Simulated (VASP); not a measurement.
## BaZrO3: structure and properties in VASP

What structure does BaZrO3 take at this level, and what are its properties? The steps: rough relaxation of the start cell, relaxing cell and atoms (optPBE-vdW), single point with fields (optPBE-vdW), bands along the symmetry lines (optPBE-vdW), density of states (optPBE-vdW), volume scan with optPBE-vdW, fit for optPBE-vdW, independent-particle dielectric function (optPBE-vdW) and bands along the symmetry lines (optPBE-vdW + SOC). The start cell is built, not measured: it takes the structure of a Materials Project entry for BaRuO3 (space group 221 there), with some of its atoms replaced by other elements, volume scaled by an estimate.

Method: optPBE-vdW; plane waves and PAW (Ba_sv, Zr_sv, O), in the first sound run; inputs show where later runs differ, in VASP 6.6.1.

**What experiment says.**

For BaZrO3, cubic perovskite (solid-state synthesised powder, 300 K), “EXAFS study of lead-free relaxor ferroelectric BaTi(1-x)Zr(x)O3 at the Zr K-edge” (2006, arxiv:cond-mat/0602127) gives, by X-ray diffraction: lattice constant a (cubic cell parameter) 4.192 ± 0.001 Å.

This is a report of a sequence of runs, with most program output left out.

## (1) The structure

Before any relaxation, the start is as follows. It takes space group Pm-3m (No. 221, cubic). The conventional cell has a = 4.176 Å, b = 4.176 Å, c = 4.176 Å, α = 90.00°, β = 90.00°, γ = 90.00°. Nearest to Ba lie 12 O at 2.95 Å. Zr has 6 O at 2.09 Å nearest. O has 2 Zr at 2.09 Å and 4 Ba at 2.95 Å nearest. It derives from BaRuO3. it takes the structure of a Materials Project entry for BaRuO3 (space group 221 there), with some of its atoms replaced by other elements, volume scaled by an estimate. Farther neighbours and most contacts between anions are not listed.

## (2) Rough relaxation of the start cell

The start is only an estimate, so a cheap relaxation brings it near a minimum before any careful run. optPBE-vdW pairs nonlocal correlation with a PBE-like exchange and tends to long distances. LUSE_VDW switches on a nonlocal correlation term for dispersion.

Contents of INCAR:

```
SYSTEM = BaZrO3
PREC = Normal
ENCUT = 520
EDIFF = 1E-05
NELM = 60
ISMEAR = -1
SIGMA = 0.05
LREAL = .FALSE.
ALGO = Fast
GGA = OR
AGGAC = 0
LUSE_VDW = .TRUE.
LASPH = .TRUE.
NBANDS = 26
LORBIT = 11
LWAVE = .FALSE.
LCHARG = .FALSE.
KPAR = 2
IBRION = 2
NSW = 40
ISIF = 3
EDIFFG = -0.04
```

Contents of POSCAR:

```
BaZrO3
1.0
    4.1760300000      0.0000000000      0.0000000000
    0.0000000000      4.1760300000      0.0000000000
    0.0000000000      0.0000000000      4.1760300000
Ba Zr O
1 1 3
Direct
    0.0000000000      0.0000000000      0.0000000000
    0.5000000000      0.5000000000      0.5000000000
    0.5000000000      0.5000000000      0.0000000000
    0.5000000000      0.0000000000      0.5000000000
    0.0000000000      0.5000000000      0.5000000000
```

Contents of KPOINTS:

```
Automatic mesh
0
Gamma
4 4 4
0 0 0
```

The projector-augmented-wave data sets are Ba_sv, Zr_sv and O (PBE family, release 64).

The run is started by

```sh
mpirun -np 2 vasp_std
```

Run time: 59 s. Hardware: 2 MPI ranks of Intel Xeon 6975P-C (Granite Rapids), shared host; peak memory 0.54 GiB.

The gap is read on the k-mesh alone, so it is an upper bound where the band edges lie off the mesh. Harder data sets than Ba_sv exist (the GW ones), and pressures, volumes and forces can shift noticeably with them. This relaxation is a rough one on cheap settings, only to bring the start near its minimum. The PAW data sets were made with PBE, which is usual practice but a small mismatch for other functionals. The run keeps the 48 symmetry operations of its start, so it cannot find a distortion of lower symmetry.

Step by step:

```tsv
step	energy less that of the first step (eV)	largest force (eV/Å)	pressure (GPa)	volume (Å³)
1	0.0000	0.0000	7.84	72.83
2	0.0194	0.0000	-7.41	80.60
3	-0.0836	0.0000	-0.10	76.39
```

```tsv
conventional cell, symmetrised	before	after	change
a (Å)	4.176	4.243	+1.6 %
b (Å)	4.176	4.243	+1.6 %
c (Å)	4.176	4.243	+1.6 %
volume (Å³/atom)	14.57	15.28	+4.9 %
```

The relaxed structure:

```xyz
5
Lattice="4.2431 0.0000 0.0000 0.0000 4.2431 0.0000 0.0000 0.0000 4.2431" Properties=species:S:1:pos:R:3 pbc="T T T"
Ba    0.0000    0.0000    0.0000
Zr    2.1215    2.1215    2.1215
O     2.1215    2.1215    0.0000
O     2.1215    0.0000    2.1215
O     0.0000    2.1215    2.1215
```

A gap read on the k-mesh alone can miss the band edges.

This step gave:

```yaml
electrons: 40
bands: 26
irreducible_k_points: 10
symmetry_operations: 48
free_energy_toten: -32.07 eV
fermi_energy: 4.659 eV
pressure: -0.1017 GPa
metallic: no
valence_top_at_k: 0.5, 0.5, 0.5
conduction_bottom_at_k: 0, 0, 0
least_direct_gap_at_k: 0, 0, 0
scf_cycles_over_all_ionic_steps: 49
gap_on_the_k_mesh: 3.172 eV
least_direct_gap_on_the_k_mesh: 3.430 eV
```

It ends with forces that vanish by symmetry and a pressure of -0.10 GPa.

## (3) Relaxing cell and atoms (optPBE-vdW)

Properties are meant for the cell that this level of theory prefers, so cell and atoms are relaxed first (ISIF = 3) until forces and stress are small; EDIFFG sets the threshold.

Contents of INCAR:

```
SYSTEM = BaZrO3
PREC = Accurate
ENCUT = 520
EDIFF = 1E-06
NELM = 100
ISMEAR = -1
SIGMA = 0.05
LREAL = .FALSE.
ALGO = Normal
GGA = OR
AGGAC = 0
LUSE_VDW = .TRUE.
LASPH = .TRUE.
NBANDS = 26
LORBIT = 11
LWAVE = .FALSE.
LCHARG = .FALSE.
KPAR = 2
IBRION = 2
NSW = 60
ISIF = 3
EDIFFG = -0.01
```

Changes to POSCAR since step 2:

```diff
@@ -2,5 +2,5 @@
 1.0
-    4.1760300000      0.0000000000      0.0000000000
-    0.0000000000      4.1760300000      0.0000000000
-    0.0000000000      0.0000000000      4.1760300000
+    4.2430964692      0.0000000000      0.0000000000
+    0.0000000000      4.2430964692      0.0000000000
+    0.0000000000      0.0000000000      4.2430964692
 Ba Zr O
```

Contents of KPOINTS:

```
Automatic mesh
0
Gamma
5 5 5
0 0 0
```

The run is started by

```sh
mpirun -np 2 vasp_std
```

Wall time 44 s (2 MPI ranks); peak memory 0.77 GiB; 86 s of CPU time.

Little changed from the start: no atom moved by 0.005 Å and no cell edge by 0.1 %.

This step gave:

- free energy (TOTEN): -32.08 eV
- Fermi energy: 4.539 eV
- pressure: -0.07441 GPa
- valence top at k: 0.4, 0.4, 0.4
- SCF cycles over all ionic steps: 14
- gap on the k-mesh: 3.275 eV
- least direct gap on the k-mesh: 3.436 eV

It ends with forces that vanish by symmetry and a pressure of -0.07 GPa.

## (4) Single point with fields (optPBE-vdW)

The relaxed cell gets a fresh self-consistent run, on a basis set for its own volume, to fix the density and to check the remaining stress.

Changes to INCAR since step 3:

```diff
@@ -16,7 +16,5 @@
 LWAVE = .FALSE.
-LCHARG = .FALSE.
-KPAR = 2
-IBRION = 2
-NSW = 60
-ISIF = 3
-EDIFFG = -0.01
+LCHARG = .TRUE.
+ISIF = 2
+LELF = .TRUE.
+LVHAR = .TRUE.
```

POSCAR is that of step 3.

KPOINTS is that of step 3.

The run is started by

```sh
mpirun -np 2 vasp_std
```

It took 21 s on 2 MPI ranks; peak memory 0.57 GiB.

This step gave:

```
SCF cycles : 14
```

Valence electrons inside each PAW sphere by angular momentum. Sphere charges, by row:

```tsv
atom	s (e)	p (e)	d (e)	tot (e)
Ba1	2.005	5.636	0.248	7.889
Zr2	2.188	6.072	1.371	9.631
O3	1.556	3.482	0	5.038
O4	1.556	3.482	0	5.038
O5	1.556	3.482	0	5.038
```

Valence density in the ac plane at fractional y = 0.500, with atoms of Zr and O within 0.2 Å of it. It is the smooth field of the valence electrons, not physical close to the nuclei.

Ten even steps from '_' (0.0 e/Å³) to '@' (7.5 e/Å³), each cell a mean:
```
__________::**%%++..________
__________..::--::__________
______________..____________
______________..____________
....______..::--::________..
**==..__..--++**==::____::++
@@**::__..==**##**--....--%%
##++..__..--****++::____::**
--::______::--==--..____..::
____________......__________
____________________________
____________..::..__________
__________::++**==..________
__________--##@@**..________
```
Columns run along a (4.2 Å), rows up along c (4.2 Å). Atoms in or near the plane, at fractional coordinates: Zr at (0.50, 0.50), O at (0.50, 0.00), O at (0.00, 0.50).

Electrostatic potential energy in the ac plane at fractional y = 0.500, with atoms of Zr and O within 0.2 Å of it. With pseudopotentials it is smooth inside the atoms' cores, unlike the true potential.

Ten even steps from '_' (-64 eV) to '@' (4 eV), each cell a mean:
```
@@@@@@@@@@**::::--%%@@@@@@@@
@@@@@@@@@@%%**++##@@@@@@@@@@
@@@@@@@@@@@@%%%%@@@@@@@@@@@@
@@@@@@@@@@##****##%%@@@@@@@@
%%@@@@@@##==::::--++%%@@@@%%
::==%%%%++::______--##@@##--
::::##%%==..______::**%%++::
::--%%%%++..______::**%%**::
++##@@@@**--....::==##@@%%**
@@@@@@@@%%**++==++##@@@@@@@@
@@@@@@@@@@@@%%%%%%@@@@@@@@@@
@@@@@@@@@@@@%%##%%@@@@@@@@@@
@@@@@@@@@@##--::==@@@@@@@@@@
@@@@@@@@@@++::::::%%@@@@@@@@
```
Columns run along a (4.2 Å; values clipped at the 3rd and 97th percentile), rows up along c (4.2 Å). Atoms in or near the plane, at fractional coordinates: Zr at (0.50, 0.50), O at (0.50, 0.00), O at (0.00, 0.50).

ELF in the ac plane at fractional y = 0.500, with atoms of Zr and O within 0.2 Å of it. It is the smooth field of the valence electrons, not physical close to the nuclei.

Values, 14 rows by 14 columns, each cell a mean:
```
0.02 0.02 0.09 0.38 0.70 0.81 0.72 0.62 0.76 0.80 0.60 0.25 0.05 0.02
0.05 0.04 0.06 0.23 0.56 0.77 0.81 0.80 0.80 0.71 0.44 0.14 0.05 0.05
0.29 0.22 0.10 0.09 0.22 0.39 0.47 0.49 0.45 0.33 0.16 0.08 0.14 0.25
0.64 0.57 0.33 0.11 0.08 0.18 0.28 0.32 0.25 0.13 0.08 0.16 0.44 0.60
0.81 0.79 0.60 0.21 0.17 0.51 0.69 0.73 0.65 0.37 0.13 0.33 0.71 0.80
0.69 0.79 0.74 0.30 0.36 0.76 0.80 0.79 0.80 0.65 0.25 0.45 0.80 0.76
0.42 0.71 0.77 0.34 0.45 0.79 0.77 0.72 0.79 0.73 0.32 0.49 0.80 0.62
0.61 0.77 0.75 0.32 0.41 0.78 0.80 0.77 0.80 0.69 0.28 0.47 0.81 0.72
0.80 0.81 0.67 0.25 0.25 0.65 0.78 0.79 0.76 0.51 0.18 0.39 0.77 0.81
0.73 0.67 0.44 0.14 0.09 0.25 0.41 0.45 0.36 0.17 0.08 0.22 0.56 0.70
0.43 0.34 0.16 0.09 0.14 0.25 0.32 0.34 0.30 0.21 0.11 0.09 0.23 0.38
0.11 0.08 0.06 0.16 0.44 0.67 0.75 0.77 0.74 0.60 0.33 0.10 0.06 0.09
0.02 0.02 0.08 0.34 0.67 0.81 0.77 0.71 0.79 0.79 0.57 0.22 0.04 0.02
0.01 0.02 0.11 0.43 0.73 0.80 0.61 0.42 0.69 0.81 0.64 0.29 0.05 0.02
```
Columns run along a (4.2 Å), rows up along c (4.2 Å). Atoms in or near the plane, at fractional coordinates: Zr at (0.50, 0.50), O at (0.50, 0.00), O at (0.00, 0.50).

In this run the pressure is -0.07 GPa, small enough to go on.

## (5) Bands along the symmetry lines (optPBE-vdW)

Levels along the symmetry lines show where the bands peak and cross; KPOINTS_OPT computes them in the converged potential.

Changes to INCAR since step 4:

```diff
@@ -13,8 +13,6 @@
 LASPH = .TRUE.
-NBANDS = 26
+NBANDS = 35
 LORBIT = 11
 LWAVE = .FALSE.
-LCHARG = .TRUE.
-ISIF = 2
-LELF = .TRUE.
-LVHAR = .TRUE.
+LCHARG = .FALSE.
+KPAR = 2
```

POSCAR is that of step 4.

KPOINTS is that of step 4.

Contents of KPOINTS_OPT:

```
Line mode
16
Line-mode
Reciprocal
  0.00000000   0.00000000   0.00000000 GAMMA
  0.00000000   0.50000000   0.00000000 X

  0.00000000   0.50000000   0.00000000 X
  0.50000000   0.50000000   0.00000000 M

  0.50000000   0.50000000   0.00000000 M
  0.00000000   0.00000000   0.00000000 GAMMA

  0.00000000   0.00000000   0.00000000 GAMMA
  0.50000000   0.50000000   0.50000000 R

  0.50000000   0.50000000   0.50000000 R
  0.00000000   0.50000000   0.00000000 X

  0.50000000   0.50000000   0.00000000 M
  0.50000000   0.50000000   0.50000000 R
```

The run is started by

```sh
mpirun -np 2 vasp_std
```

Elapsed: 66 s, on 2 MPI ranks; peak memory 0.77 GiB; 2.2 min of CPU time.

This step gave:

| Property | Result |
| --- | --- |
| bands | 35 |
| Fermi energy | 4.662 eV |
| pressure | -0.05322 GPa |
| least gap on mesh and path | 3.178 eV |
| least direct gap on mesh and path | 3.436 eV |
| valence top at k | 0.5, 0.5, 0.5 |

Electronic bands along the path, in eV, zero at the valence-band top; v1 is the highest filled band, c1 the lowest empty one:

```tsv
point	v4	v3	v2	v1	c1	c2	c3	c4
Γ	-0.92	-0.26	-0.26	-0.26	3.18	3.18	3.18	4.71
0.47 of the way	-1.24	-1.17	-0.40	-0.40	3.34	4.17	4.17	5.43
X	-1.66	-1.56	-0.50	-0.50	3.57	5.49	5.49	6.37
0.53 of the way	-1.22	-1.07	-0.75	-0.39	4.63	5.47	5.75	6.92
M	-0.92	-0.92	-0.86	-0.07	5.47	5.47	6.26	6.37
0.47 of the way	-1.35	-0.94	-0.65	-0.47	4.51	4.54	4.88	6.43
Γ	-0.92	-0.26	-0.26	-0.26	3.18	3.18	3.18	4.71
0.47 of the way	-1.89	-0.70	-0.70	-0.53	4.72	4.72	4.95	6.71
R	-2.49	0.00	0.00	0.00	5.95	5.95	5.95	6.68
0.53 of the way	-1.83	-0.83	-0.59	-0.46	4.99	5.68	5.80	7.23
X	-1.66	-1.56	-0.50	-0.50	3.57	5.49	5.49	6.37
jump to M	-0.92	-0.92	-0.86	-0.07	5.47	5.47	6.26	6.37
0.53 of the way	-2.40	-0.42	-0.42	-0.03	5.84	5.84	6.19	6.54
R	-2.49	0.00	0.00	0.00	5.95	5.95	5.95	6.68
```

Of the projections kept (Ba, Zr, O), the largest for each band there; the rest of the weight can lie on other orbitals:

```tsv
point	v4	v3	v2	v1	c1	c2	c3	c4
Γ	O 1.00	O 0.96	O 0.96	O 0.96	Zr 0.89	Zr 0.89	Zr 0.89	Ba 0.93
X	O 0.79	O 0.90	O 0.95	O 0.95	Zr 1.00	Zr 0.79	Zr 0.79	Ba 0.70
M	O 0.92	O 0.92	O 0.91	O 0.98	Zr 0.73	Zr 0.73	Zr 0.70	Ba 0.65
Γ	O 1.00	O 0.96	O 0.96	O 0.96	Zr 0.89	Zr 0.89	Zr 0.89	Ba 0.93
R	O 0.67	O 1.00	O 1.00	O 1.00	Ba 0.88	Ba 0.88	Ba 0.88	Zr 0.79
X	O 0.79	O 0.90	O 0.95	O 0.95	Zr 1.00	Zr 0.79	Zr 0.79	Ba 0.70
```

The path lowers the gap by 0.10 eV against the mesh alone, so a band edge lies off the mesh.

On this path the gap is indirect, 3.18 eV, with the valence top at R and the conduction bottom at Γ. The least direct gap is 3.44 eV.

## (6) Density of states (optPBE-vdW)

A density of states needs more k-points than a total energy; ISMEAR = -5 takes tetrahedra, and LORBIT projects the states on the PAW spheres. The mesh is finer than in the run before.

Changes to INCAR since step 5:

```diff
@@ -5,3 +5,3 @@
 NELM = 100
-ISMEAR = -1
+ISMEAR = -5
 SIGMA = 0.05
@@ -18 +18,2 @@
 KPAR = 2
+NEDOS = 2001
```

POSCAR is that of step 5.

Contents of KPOINTS:

```
Automatic mesh
0
Gamma
8 8 8
0 0 0
```

The run is started by

```sh
mpirun -np 2 vasp_std
```

Wall time 60 s (2 MPI ranks); peak memory 0.87 GiB.

This step gave:

* irreducible k-points: 35
* Fermi energy: 3.476 eV
* pressure: -0.05783 GPa
* gap on the k-mesh: 3.180 eV
* least direct gap on the k-mesh: 3.437 eV

The density of states has structure finer than the step of the table below, so its rows give means over 0.5 eV, whole bins alone (the curve runs from -12.0 to 7.07 eV). Peaks (eV: height): total -10.56: 25.3, -10.45: 23.7, -2.21: 8.62, -0.82: 12.5; O p -2.21: 4.35, -1.32: 4.19, -0.93: 6.58, -0.82: 8.16; Zr d -3.24: 1.22, -2.21: 0.825, 5.47: 3.30; Ba d 7.00: 1.78; Ba p -10.56: 22.7, -10.45: 21.6.

States under -12.0 eV and over 7.1 eV are left out. Density of states against energy, zero at the valence-band top; means over each step; values in states/eV/cell:

```tsv
energy (eV)	total	O p	Zr d	Ba d	Ba p	O s	Ba s
-11.5	0	0	0	0	0	0	0
-11.0	1.26	0.0156	0.00376	2.5e-4	1.09	0.0126	2.2e-5
-10.5	11.4	0.0634	0.0136	0.00126	10.2	0.184	2.7e-4
-10.0	0	0	0	0	0	0	0
-9.5	0	0	0	0	0	0	0
-9.0	0	0	0	0	0	0	0
-8.5	0	0	0	0	0	0	0
-8.0	0	0	0	0	0	0	0
-7.5	0	0	0	0	0	0	0
-7.0	0	0	0	0	0	0	0
-6.5	0	0	0	0	0	0	0
-6.0	0	0	0	0	0	0	0
-5.5	0	0	0	0	0	0	0
-5.0	0	0	0	0	0	0	0
-4.5	0	0	0	0	0	0	0
-4.0	0	0	0	0	0	0	0
-3.5	3.12	1.62	0.644	0.0129	0.00610	0.00336	0.00732
-3.0	3.73	1.86	0.488	0.0358	0.0284	0.00827	0.0288
-2.5	5.05	2.55	0.556	0.0669	0.138	0.0118	0.0189
-2.0	6.97	3.66	0.516	0.167	0.127	0.00893	0.00778
-1.5	3.94	2.30	0.143	0.0569	0.0509	0.00920	0.00773
-1.0	6.24	3.98	0.0921	0.0771	0.0693	0.0162	0.00953
-0.5	6.14	4.17	0.0696	0.0585	0.0522	0.00987	0.00201
0.0	1.11	0.789	0.00101	0.00946	0.00162	3.5e-4	6.0e-5
0.5	0	0	0	0	0	0	0
1.0	0	0	0	0	0	0	0
1.5	0	0	0	0	0	0	0
2.0	0	0	0	0	0	0	0
2.5	0	0	0	0	0	0	0
3.0	0.00596	6.2e-5	0.00376	4.1e-4	0	0	0
3.5	0.593	0.0199	0.377	0.0305	1.4e-4	1.7e-4	0
4.0	1.25	0.0802	0.791	0.0513	6.2e-4	0.00103	2.6e-5
4.5	1.80	0.177	1.10	0.0839	0.00154	0.00315	1.6e-4
5.0	2.68	0.323	1.49	0.208	0.00360	0.0112	6.1e-4
5.5	4.51	0.603	2.34	0.479	0.00883	0.0284	0.00266
6.0	2.46	0.226	0.790	0.641	0.00574	0.0418	0.0110
6.5	2.72	0.295	0.345	0.999	0.0102	0.0932	0.0440
```

The gap on this mesh is 3.18 eV. In the top eV of the valence band the largest shares in the PAW spheres are O p 67 %. The rest lies in smaller channels or between the spheres.

## (7) Volume scan with optPBE-vdW, volume scale 0.94

An equation of state needs energies on both sides of the minimum, all on one mesh and cutoff.

Changes to INCAR since step 6:

```diff
@@ -5,3 +5,3 @@
 NELM = 100
-ISMEAR = -5
+ISMEAR = -1
 SIGMA = 0.05
@@ -13,3 +13,3 @@
 LASPH = .TRUE.
-NBANDS = 35
+NBANDS = 26
 LORBIT = 11
@@ -18,2 +18,2 @@
 KPAR = 2
-NEDOS = 2001
+ISIF = 2
```

Changes to POSCAR since step 6:

```diff
@@ -2,5 +2,5 @@
 1.0
-    4.2430964692      0.0000000000      0.0000000000
-    0.0000000000      4.2430964692      0.0000000000
-    0.0000000000      0.0000000000      4.2430964692
+    4.1564783592      0.0000000000      0.0000000000
+    0.0000000000      4.1564783592      0.0000000000
+    0.0000000000      0.0000000000      4.1564783592
 Ba Zr O
```

Contents of KPOINTS:

```
Automatic mesh
0
Gamma
5 5 5
0 0 0
```

The run is started by

```sh
mpirun -np 2 vasp_std
```

Elapsed: 37 s, on 2 MPI ranks; peak memory 0.77 GiB; 72 s of CPU time.

The scan keeps the cell's shape and the fractional positions fixed.

This step gave:

* bands: 26
* irreducible k-points: 10
* free energy (TOTEN): -31.93 eV
* Fermi energy: 4.986 eV
* pressure: 10.59 GPa
* valence top at k: 0.4, 0.4, 0.4
* gap on the k-mesh: 3.430 eV
* least direct gap on the k-mesh: 3.515 eV

The pressure here is 10.59 GPa.

## (8) Volume scan with optPBE-vdW, volume scale 0.96

INCAR is that of step 7.

Changes to POSCAR since step 7:

```diff
@@ -2,5 +2,5 @@
 1.0
-    4.1564783592      0.0000000000      0.0000000000
-    0.0000000000      4.1564783592      0.0000000000
-    0.0000000000      0.0000000000      4.1564783592
+    4.1857502980      0.0000000000      0.0000000000
+    0.0000000000      4.1857502980      0.0000000000
+    0.0000000000      0.0000000000      4.1857502980
 Ba Zr O
```

KPOINTS is that of step 7.

The run is started by

```sh
mpirun -np 2 vasp_std
```

Elapsed: 36 s, on 2 MPI ranks; peak memory 0.77 GiB; 70 s of CPU time.

This step gave:

| Quantity | Value |
| --- | --- |
| free energy (TOTEN) | -32.02 eV |
| Fermi energy | 4.895 eV |
| pressure | 6.639 GPa |
| gap on the k-mesh | 3.379 eV |
| least direct gap on the k-mesh | 3.492 eV |

The pressure falls from 10.59 to 6.64 GPa.

The run ends at a pressure of 6.64 GPa.

## (9) Volume scan with optPBE-vdW, volume scale 0.98

INCAR is that of step 8.

Changes to POSCAR since step 8:

```diff
@@ -2,5 +2,5 @@
 1.0
-    4.1857502980      0.0000000000      0.0000000000
-    0.0000000000      4.1857502980      0.0000000000
-    0.0000000000      0.0000000000      4.1857502980
+    4.2146184536      0.0000000000      0.0000000000
+    0.0000000000      4.2146184536      0.0000000000
+    0.0000000000      0.0000000000      4.2146184536
 Ba Zr O
```

KPOINTS is that of step 8.

The run is started by

```sh
mpirun -np 2 vasp_std
```

It took 41 s on 2 MPI ranks; peak memory 0.77 GiB; 79 s of CPU time.

The pressure falls from 6.64 to 3.10 GPa.

The run ends at a pressure of 3.10 GPa.

## (10) Volume scan with optPBE-vdW, volume scale 1

INCAR is that of step 9.

Changes to POSCAR since step 9:

```diff
@@ -2,5 +2,5 @@
 1.0
-    4.2146184536      0.0000000000      0.0000000000
-    0.0000000000      4.2146184536      0.0000000000
-    0.0000000000      0.0000000000      4.2146184536
+    4.2430964692      0.0000000000      0.0000000000
+    0.0000000000      4.2430964692      0.0000000000
+    0.0000000000      0.0000000000      4.2430964692
 Ba Zr O
```

KPOINTS is that of step 9.

The run is started by

```sh
mpirun -np 2 vasp_std
```

Wall time 43 s (2 MPI ranks); peak memory 0.77 GiB.

The pressure falls from 3.10 to -0.07 GPa, so it vanishes between these two volumes.

## (11) Volume scan with optPBE-vdW, volume scale 1.02

INCAR is that of step 10.

Changes to POSCAR since step 10:

```diff
@@ -2,5 +2,5 @@
 1.0
-    4.2430964692      0.0000000000      0.0000000000
-    0.0000000000      4.2430964692      0.0000000000
-    0.0000000000      0.0000000000      4.2430964692
+    4.2711972648      0.0000000000      0.0000000000
+    0.0000000000      4.2711972648      0.0000000000
+    0.0000000000      0.0000000000      4.2711972648
 Ba Zr O
```

KPOINTS is that of step 10.

The run is started by

```sh
mpirun -np 2 vasp_std
```

It took 43 s on 2 MPI ranks; peak memory 0.76 GiB.

The pressure falls from -0.07 to -2.92 GPa.

The run ends at a pressure of -2.92 GPa.

## (12) Volume scan with optPBE-vdW, volume scale 1.04

INCAR is that of step 11.

Changes to POSCAR since step 11:

```diff
@@ -2,5 +2,5 @@
 1.0
-    4.2711972648      0.0000000000      0.0000000000
-    0.0000000000      4.2711972648      0.0000000000
-    0.0000000000      0.0000000000      4.2711972648
+    4.2989330891      0.0000000000      0.0000000000
+    0.0000000000      4.2989330891      0.0000000000
+    0.0000000000      0.0000000000      4.2989330891
 Ba Zr O
```

KPOINTS is that of step 11.

The run is started by

```sh
mpirun -np 2 vasp_std
```

Run time: 46 s. Hardware: 2 MPI ranks; peak memory 0.77 GiB; 90 s of CPU time.

The pressure falls from -2.92 to -5.47 GPa.

The run ends at a pressure of -5.47 GPa.

[end of part 1 of 2]

[Lines on the potential files, build, host, timing and source positions are cut from VASP's logs without a mark.]

[Logs are printed without paths, hosts, clocks, repeated set-up lines and the standing remarks that a program may print on its own settings, such as how far it seeks lower states.]

[Hosts, paths, dates, database ids (printed as entryN), source tags and the programs' standing remarks are cut or masked in the printed files.]

[A measured line is paired with the nearest computed mode of its activity, which favours agreement.]

[In band tables of VASP the shares of atoms and orbitals are scaled to a sum of 1 inside the atoms' spheres.]
